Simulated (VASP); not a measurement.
# YbP (Fm-3m) in VASP: further runs

Aim: see how the results for YbP move with the level of theory and the settings. Levels: r2SCAN+rVV10, r2SCAN, r2SCAN+D4. Tasks: single point, relaxation of cell and atoms.

Everything below comes from runs of VASP 6.6.1. Logs are shortened: lines on timing, memory, paths and dates and some standing lists are left out, and cuts for length are marked.

## (1) The crystal as given

It takes space group Fm-3m (No. 225, cubic). The conventional cell has a = 5.574 Å, b = 5.574 Å, c = 5.574 Å, α = 90.00°, β = 90.00°, γ = 90.00°. Yb (site symmetry m-3m) has 6 P at 2.79 Å as nearest neighbours. P (site symmetry m-3m) is surrounded by 6 Yb at 2.79 Å.

## (2) Single point, r2SCAN+rVV10

Input file POSCAR:

```
YbP
1.0
    0.0000000000      2.7868169519      2.7868169519
    2.7868169519      0.0000000000      2.7868169519
    2.7868169519      2.7868169519      0.0000000000
Yb P
1 1
Direct
    0.5000000000      0.5000000000      0.5000000000
    0.0000000000      0.0000000000      0.0000000000
```

Input file INCAR.step1:

```
SYSTEM = YbP
ALGO = Normal
EDIFF = 1E-4
ENCUT = 520
GGA = PE
ISMEAR = 1
LASPH = .True.
LCHARG = .False.
LREAL = .False.
LWAVE = .True.
NBANDS = 22
NELM = 100
PREC = Accurate
SIGMA = 0.05
```

Input file INCAR.step2:

```
SYSTEM = YbP
ALGO = Normal
BPARAM = 11.95
CPARAM = 0.0093
EDIFF = 1E-6
ENCUT = 520
ISIF = 2
ISMEAR = 1
ISTART = 1
IVDW_NL = 2
LASPH = .True.
LCHARG = .False.
LMIXTAU = .True.
LREAL = .False.
LUSE_VDW = .True.
LWAVE = .False.
METAGGA = R2SCAN
NBANDS = 22
NELM = 100
PREC = Accurate
SIGMA = 0.05
```

Input file KPOINTS:

```
k-points
0
Gamma
  7 7 7
  0 0 0
```

Potentials or basis: VASP PAW PBE potentials, release 64 (Yb, P).

Started as:

```console
cat potpaw_PBE.64/Yb/POTCAR potpaw_PBE.64/P/POTCAR > POTCAR
cp INCAR.step1 INCAR
mpirun -np 1 vasp_std > vasp.out
cp INCAR.step2 INCAR
mpirun -np 1 vasp_std > vasp.out
```

OUTCAR:

```text
SYSTEM = YbP
   BPARAM = 11.95
   EDIFF = 1E-6
   ENCUT = 520
   ISIF = 2
   ISMEAR = 1
   ISTART = 1
   IVDW_NL = 2
   LASPH = .True.
   LREAL = .False.
   METAGGA = R2SCAN
   NELM = 100
   PREC = Accurate

 ion  position               nearest neighbor table
   1  0.500  0.500  0.500-   2 2.79   2 2.79   2 2.79   2 2.79   2 2.79   2 2.79
   2  0.000  0.000  0.000-   1 2.79   1 2.79   1 2.79   1 2.79   1 2.79   1 2.79

  LATTYP: Found a face centered cubic cell.
 ALAT       =     5.5736339038

  Lattice vectors:

 A1 = (   0.0000000000,   2.7868169519,   2.7868169519)
 A2 = (   2.7868169519,   0.0000000000,   2.7868169519)
 A3 = (   2.7868169519,   2.7868169519,   0.0000000000)

Analysis of symmetry for initial positions (statically):
=====================================================================
 Subroutine PRICEL returns:
 Original cell was already a primitive cell.

 Routine SETGRP: Setting up the symmetry group for a
 face centered cubic supercell.

 Subroutine GETGRP returns: Found 48 space group operations
 (whereof 48 operations were pure point group operations)
 out of a pool of 48 trial point group operations.

The static configuration has the point symmetry O_h .

Analysis of symmetry for dynamics (positions and initial velocities):
=====================================================================
 Subroutine PRICEL returns:
 Original cell was already a primitive cell.

 Routine SETGRP: Setting up the symmetry group for a
 face centered cubic supercell.

 Subroutine GETGRP returns: Found 48 space group operations
 (whereof 48 operations were pure point group operations)
 out of a pool of 48 trial point group operations.

The dynamic configuration has the point symmetry O_h .

 Subroutine INISYM returns: Found 48 space group operations
 (whereof 48 operations are pure point group operations),
 and found     1 'primitive' translations

----------------------------------------------------------------------------------------

                                     Primitive cell

  volume of cell :      43.2868

  direct lattice vectors                    reciprocal lattice vectors
     0.000000000  2.786816952  2.786816952    -0.179416161  0.179416161  0.179416161
     2.786816952  0.000000000  2.786816952     0.179416161 -0.179416161  0.179416161
     2.786816952  2.786816952  0.000000000     0.179416161  0.179416161 -0.179416161

  length of vectors
     3.941154329  3.941154329  3.941154329     0.310757907  0.310757907  0.310757907

  position of ions in fractional coordinates (direct lattice)
     0.500000000  0.500000000  0.500000000
     0.000000000  0.000000000  0.000000000

  ion indices of the primitive-cell ions
   primitive index   ion index
                 1           1
                 2           2

----------------------------------------------------------------------------------------

 KPOINTS: k-points

Automatic generation of k-mesh.
 Grid dimensions read from file:
 generate k-points for:    7    7    7

 Generating k-lattice:

  Cartesian coordinates                     Fractional coordinates (reciprocal lattice)
    -0.025630880  0.025630880  0.025630880     0.142857143  0.000000000  0.000000000
     0.025630880 -0.025630880  0.025630880     0.000000000  0.142857143  0.000000000
     0.025630880  0.025630880 -0.025630880     0.000000000  0.000000000  0.142857143

  Length of vectors
     0.044393987  0.044393987  0.044393987

  Shift w.r.t. Gamma in fractional coordinates (k-lattice)
     0.000000000  0.000000000  0.000000000

 Subroutine IBZKPT returns following result:
 ===========================================

 Found     20 irreducible k-points:

 Following reciprocal coordinates:
            Coordinates               Weight
  0.000000  0.000000  0.000000      1.000000
  0.142857  0.000000  0.000000      8.000000
  0.285714  0.000000  0.000000      8.000000
  0.428571  0.000000  0.000000      8.000000
  0.142857  0.142857  0.000000      6.000000
  0.285714  0.142857  0.000000     24.000000
[... 12 lines left out ...]
 -0.428571  0.428571  0.142857     24.000000
 -0.285714  0.428571  0.142857     24.000000
   k-points           NKPTS =     20   k-points in BZ     NKDIM =     20   number of bands    NBANDS=     22
   number of dos      NEDOS =    301   number of ions     NIONS =      2
   total plane-waves  NPLWV =  27000
   dimension x,y,z NGX =    30 NGY =   30 NGZ =   30
   dimension x,y,z NGXF=    60 NGYF=   60 NGZF=   60
   ions per type =               1   1
   NGX,Y,Z   is equivalent  to a cutoff of  12.65, 12.65, 12.65 a.u.
   NGXF,Y,Z  is equivalent  to a cutoff of  25.31, 25.31, 25.31 a.u.
 SYSTEM =  YbP
   PREC   = accura    normal or accurate (medium, high low for compatibility)
   ISTART =      1    job   : 0-new  1-cont  2-samecut
   ICHARG =      0    charge: 1-file 2-atom 10-const
   ISPIN  =      1    spin polarized calculation?
   LNONCOLLINEAR =      F non collinear calculations
   LSORBIT =      F    spin-orbit coupling
   LASPH  =      T    aspherical Exc in radial PAW
   ENCUT  =  520.0 eV  38.22 Ry    6.18 a.u.   7.33  7.33  7.33*2*pi/ulx,y,z
   NELM   =    100;   NELMIN=  2; NELMDL=  0     # of ELM steps
   EDIFF  = 0.1E-05   stopping-criterion for ELM
   LREAL  =      F    real-space projection
   EDIFFG = 0.1E-04   stopping-criterion for IOM
   NSW    =      0    number of steps for IOM
   IBRION =     -1    ionic relax: 0-MD 1-quasi-New 2-CG
   NFREE  =      0    steps in history (QN), initial steepest desc. (CG)
   ISIF   =      2    stress and relaxation
   ISYM   =      2    0-nonsym 1-usesym 2-fastsym
   POTIM  = 0.5000    time-step for ionic-motion
   TEBEG  =    0.0;   TEEND  =   0.0 temperature during run
   PSTRESS=    0.0 pullay stress
   NELECT =      29.0000    total number of electrons
   NUPDOWN=      -1.0000    fix difference up-down
   EMIN   =  10.00;   EMAX   =-10.00  energy-range for DOS
   EFERMI =   0.00;   METHOD = LEGACY
   ISMEAR =     1;   SIGMA  =   0.05  broadening in eV -4-tet -1-fermi 0-gaus
   EFERMI_NEDOS =   21; number of points for ismear=-14 and -15
   IALGO  =     38    algorithm
   IMIX   =      4    mixing-type and parameters
     AMIX     =   0.40;   BMIX     =  1.00
     AMIX_MAG =   1.60;   BMIX_MAG =  1.00
  volume/ion in A,a.u.               =      21.64       146.06
  Fermi-wavevector in a.u.,A,eV,Ry     =   1.432482  2.706998 27.919203  2.052004
  Thomas-Fermi vector in A             =   2.552104
   LORBIT       =      0    0 simple, 1 ext, 2 COOP (PROOUT), +10 PAW based schemes
   METAGGA = R2SCAN    functional components
   LHFCALC =     F    Hartree Fock is set to
   AEXX    =    0.0000 exact exchange contribution
   IVDW_NL    =     2    kernel type
   BPARAM     =11.9500
   IVDW    =     0    specifies the selected vdW correction
   LEPSILON=     F    determine dielectric tensor
   LRPA    =     F    only Hartree local field effects (RPA)
 non-spin polarized calculation
 Methfessel and Paxton  Order N= 1 SIGMA  =   0.05
  energy-cutoff  :      520.00
  volume of cell :       43.29
 maximum number of plane-waves:      1211
 NGX is ok and might be reduce to    30
   NGX = 15   NGY = 15   NGZ = 15

 number of electron      29.0000015 magnetization

 Free energy of the ion-electron system (eV)
  ---------------------------------------------------
  ext. energy  EPLUGINS =         0.00000000
  ---------------------------------------------------
  free energy    TOTEN  =       -46.58153929 eV

  energy without entropy =      -46.58099823  energy(sigma->0) =      -46.58135893

 E-fermi :   3.1462     XC(G=0): -11.3492

 val. band max:        3.0203452626   @ k =   0.2857   0.0000   0.0000
 cond. band min:       3.1559098367   @ k =   0.1429   0.1429   0.0000
 fundamental gap:      0.1355645741
 Fermi energy:         3.1462033391

 k-point     1 :       0.0000    0.0000    0.0000
  band No.  band energies     occupation
      1     -49.4073      2.00000
      2     -20.8892      2.00000
      3     -20.8890      2.00000
      4     -20.8890      2.00000
      5      -7.6390      2.00000
      6       2.3411      2.00000
[... 14 lines left out ...]
     21       8.8990      0.00000
     22      13.3191      0.00000

 k-point     2 :       0.1429    0.0000    0.0000
  band No.  band energies     occupation
      1     -49.4059      2.00000
      2     -20.9356      2.00000
      3     -20.8934      2.00000
      4     -20.8933      2.00000
      5      -7.3582      2.00000
      6       1.9936      2.00000
[... 14 lines left out ...]
     21      10.0641      0.00000
     22      14.2762      0.00000

 k-point     3 :       0.2857    0.0000    0.0000
  band No.  band energies     occupation
      1     -49.4027      2.00000
      2     -21.0376      2.00000
      3     -20.9030      2.00000
      4     -20.9028      2.00000
      5      -6.6306      2.00000
      6       0.5132      2.00000
[... 14 lines left out ...]
     21      11.6298      0.00000
     22      14.5527      0.00000

 k-point     4 :       0.4286    0.0000    0.0000
  band No.  band energies     occupation
      1     -49.4001      2.00000
      2     -21.1170      2.00000
      3     -20.9106      2.00000
      4     -20.9105      2.00000
      5      -5.8688      2.00000
      6      -0.8273      2.00000
[... 14 lines left out ...]
     21      12.0161      0.00000
     22      13.9951      0.00000

 k-point     5 :       0.1429    0.1429    0.0000
  band No.  band energies     occupation
      1     -49.4054      2.00000
      2     -20.9321      2.00000
      3     -20.9037      2.00000
      4     -20.9036      2.00000
      5      -7.2860      2.00000
      6       1.7602      2.00000
[... 317 lines left out ...]
 k-point    18 :      -0.4286    0.2857    0.1429
  band No.  band energies     occupation
      1     -49.3985      2.00000
      2     -21.0735      2.00000
      3     -20.9787      2.00000
      4     -20.9347      2.00000
      5      -5.9466      2.00000
      6      -0.0803      2.00000
[... 14 lines left out ...]
     21      12.1760      0.00000
     22      14.2882      0.00000

 k-point    19 :      -0.4286    0.4286    0.1429
  band No.  band energies     occupation
      1     -49.3977      2.00000
      2     -21.0611      2.00000
      3     -20.9842      2.00000
      4     -20.9632      2.00000
      5      -6.1157      2.00000
      6       0.6076      2.00000
[... 14 lines left out ...]
     21      12.0742      0.00000
     22      14.5824      0.00000

 k-point    20 :      -0.2857    0.4286    0.1429
  band No.  band energies     occupation
      1     -49.3974      2.00000
      2     -21.0323      2.00000
      3     -21.0280      2.00000
      4     -20.9584      2.00000
      5      -5.9699      2.00000
      6       0.6556      2.00000
[... 14 lines left out ...]
     21      13.5431      0.00000
     22      14.6796      0.00000

------------------------ aborting loop because EDIFF is reached ----------------------------------------

  FORCE on cell =-STRESS in cart. coord.  units (eV):
  Direction    XX          YY          ZZ          XY          YZ          ZX
  --------------------------------------------------------------------------------------
  -------------------------------------------------------------------------------------
  Total        0.0212876      0.0212876      0.0212876      0.0000000      0.0000000      0.0000000
  in kB        0.7879196      0.7879196      0.7879196      0.0000000      0.0000000      0.0000000
  external PRESSURE =       0.7879196 kB  Pullay stress =       0.0000000 kB

 VOLUME and BASIS-vectors are now :
 -----------------------------------------------------------------------------
  energy-cutoff  :      520.00
  volume of cell :       43.29
      direct lattice vectors                 reciprocal lattice vectors
     0.000000000  2.786816952  2.786816952    -0.179416161  0.179416161  0.179416161
     2.786816952  0.000000000  2.786816952     0.179416161 -0.179416161  0.179416161
     2.786816952  2.786816952  0.000000000     0.179416161  0.179416161 -0.179416161

 POSITION                                       TOTAL-FORCE (eV/Angst)
 -----------------------------------------------------------------------------------
      2.78682      2.78682      2.78682         0.000000     -0.000000     -0.000000
      0.00000      0.00000      0.00000        -0.000000      0.000000      0.000000
 -----------------------------------------------------------------------------------
    total drift:                                0.000000     -0.000000      0.000000

  FREE ENERGIE OF THE ION-ELECTRON SYSTEM (eV)
  ---------------------------------------------------
  free  energy   TOTEN  =       -46.5815392869 eV

  energy  without entropy=      -46.5809982256  energy(sigma->0) =      -46.58135893
```

It took 4 min on 1 thread of Intel Xeon Platinum 8259CL at 2.50GHz (Skylake/Cascade Lake), shared host; peak memory 0.29 GiB.

Results:

```
Free energy            : -46.5815 eV
Pressure               : 0.1 GPa
Band gap on the k mesh : none (metal or under the smearing width)
```

Caveat: the PAW data sets were made with another functional, which shifts forces and pressure a little; without U or exact exchange the f levels are misplaced, which can shift volumes; pairwise dispersion overbinds metals, which lowers pressure and volume. Spin polarisation is off, so any magnetic state and its effect on volume and gap are missing.

## (3) Relaxation of cell and atoms, r2SCAN+rVV10

This run uses another cell than the first one, of 21.39 Å³/atom, 0.988 times its volume.

Input file POSCAR:

```
YbP
1.0
    0.0000000000      2.7757500000      2.7757500000
    2.7757500000      0.0000000000      2.7757500000
    2.7757500000      2.7757500000      0.0000000000
Yb P
1 1
Direct
    0.5000000000      0.5000000000      0.5000000000
    0.0000000000      0.0000000000      0.0000000000
```

Input file INCAR.step1:

```
  PREC = Accurate
  ENCUT = 600
  ISMEAR = 1
  SIGMA = 0.05
  LREAL = F
  LASPH = T
  NELM = 100
  GGA = PE
  ALGO = Normal
  EDIFF = 1E-4
  LWAVE = T
  LCHARG = F
```

Input file INCAR.step2:

```
  PREC = Accurate
  ENCUT = 600
  EDIFF = 1E-6
  ISMEAR = 1
  SIGMA = 0.05
  LREAL = F
  LASPH = T
  NELM = 100
  ALGO = Normal
  ISIF = 3
  LWAVE = F
  LCHARG = F
  METAGGA = R2SCAN
  LMIXTAU = T
  LUSE_VDW = T
  IVDW_NL = 2
  BPARAM = 11.95
  CPARAM = 0.0093
  IBRION = 2
  NSW = 100
  EDIFFG = -0.02
  ISTART = 1
```

Input file KPOINTS:

```
Automatic mesh
0
Gamma
  7 7 7
```

Potentials or basis: VASP PAW PBE potentials, release 64 (Yb, P).

Started as:

```console
cat potpaw_PBE.64/Yb/POTCAR potpaw_PBE.64/P/POTCAR > POTCAR
cp INCAR.step1 INCAR
mpirun -np 1 vasp_std > vasp.out
cp INCAR.step2 INCAR
mpirun -np 1 vasp_std > vasp.out
```

It took 9.9 min on 1 thread of Intel Xeon Platinum 8259CL at 2.50GHz (Skylake/Cascade Lake), shared host; peak memory 0.33 GiB.

Results (log left out):

* Free energy: -46.5830 eV
* Relaxed volume: 21.67 Å³/atom
* Relaxed cell: a = 3.943 Å, b = 3.943 Å, c = 3.943 Å, α = 60.00°, β = 60.00°, γ = 60.00°
* Space group after relaxing (to 0.05 Å): Fm-3m (No. 225)
* Energy gained by relaxing: 0.9 meV/atom
* Ionic steps: 3
* Pressure after relaxing: 0.0 GPa
* Band gap on the k mesh: none (metal or under the smearing width)

The path:
| step | energy change (eV) | largest force (eV/Å) | pressure (GPa) | volume (Å³) |
| --- | --- | --- | --- | --- |
| 1 | 0.0000 | 0.0000 | 0.99 | 42.77 |
| 2 | -0.0015 | 0.0000 | -0.71 | 43.60 |
| 3 | -0.0019 | 0.0000 | -0.04 | 43.35 |

Final structure:
```
Yb P
1.0
     0.00000    2.78809    2.78809
     2.78809    0.00000    2.78809
     2.78809    2.78809    0.00000
Yb P
1 1
Direct
  0.50000 0.50000 0.50000
  0.00000 0.00000 0.00000
```

Levels at points of the mesh, in eV from the Fermi level:
```
           k point  band 12  band 13  band 14  band 15  band 16  band 17  band 18
(0.00, 0.00, 0.00)    -0.36     1.41     1.41     1.41     3.10     3.10     3.10
```

Caveat: the PAW data sets were made with another functional, which shifts forces and pressure a little; without U or exact exchange the f levels are misplaced, which can shift volumes; pairwise dispersion overbinds metals, which lowers pressure and volume. Zero-point motion and thermal expansion aren't in these numbers.

## (4) Single point, r2SCAN

This run uses another cell than the first one, of 21.95 Å³/atom, 1.014 times its volume.

Input file POSCAR:

```
YbP
1.0
    0.0000000000      2.7998420030      2.7998420030
    2.7998420030      0.0000000000      2.7998420030
    2.7998420030      2.7998420030      0.0000000000
Yb P
1 1
Direct
    0.5000000000      0.5000000000      0.5000000000
    0.0000000000      0.0000000000      0.0000000000
```

Input file INCAR.step1:

```
SYSTEM = YbP
ALGO = Normal
EDIFF = 1E-4
ENCUT = 520
GGA = PE
ISMEAR = 1
LASPH = .True.
LCHARG = .False.
LREAL = .False.
LWAVE = .True.
NBANDS = 22
NELM = 100
PREC = Accurate
SIGMA = 0.05
```

Input file INCAR.step2:

```
SYSTEM = YbP
ALGO = Normal
EDIFF = 1E-7
ENCUT = 520
ISIF = 2
ISMEAR = 1
ISTART = 1
LASPH = .True.
LCHARG = .True.
LELF = .True.
LMIXTAU = .True.
LREAL = .False.
LVHAR = .True.
LWAVE = .False.
METAGGA = R2SCAN
NBANDS = 22
NELM = 100
PREC = Accurate
SIGMA = 0.05
```

Input file KPOINTS:

```
k-points
0
Gamma
  7 7 7
  0 0 0
```

Started as:

```console
cat potpaw_PBE.64/Yb/POTCAR potpaw_PBE.64/P/POTCAR > POTCAR
cp INCAR.step1 INCAR
mpirun -np 1 vasp_std > vasp.out
cp INCAR.step2 INCAR
mpirun -np 1 vasp_std > vasp.out
```

Wall time 2.8 min (1 thread of Intel Xeon Platinum 8259CL at 2.50GHz (Skylake/Cascade Lake), shared host); peak memory 0.19 GiB.

It converged, with:

```yaml
Free_energy: -47.3881 eV
Pressure: 0.0 GPa
Band_gap_on_the_k_mesh: none (metal or under the smearing width)
```

Levels at points of the mesh, in eV from the Fermi level:
```csv
k point,band 12,band 13,band 14,band 15,band 16,band 17,band 18,band 19
"(0.00, 0.00, 0.00)",-0.35,1.38,1.38,1.38,3.13,3.13,3.13,4.00
```

Caveat: the PAW data sets were made with another functional, which shifts forces and pressure a little; without U or exact exchange the f levels are misplaced, which can shift volumes.

(Part 1 of 2 ends here.)
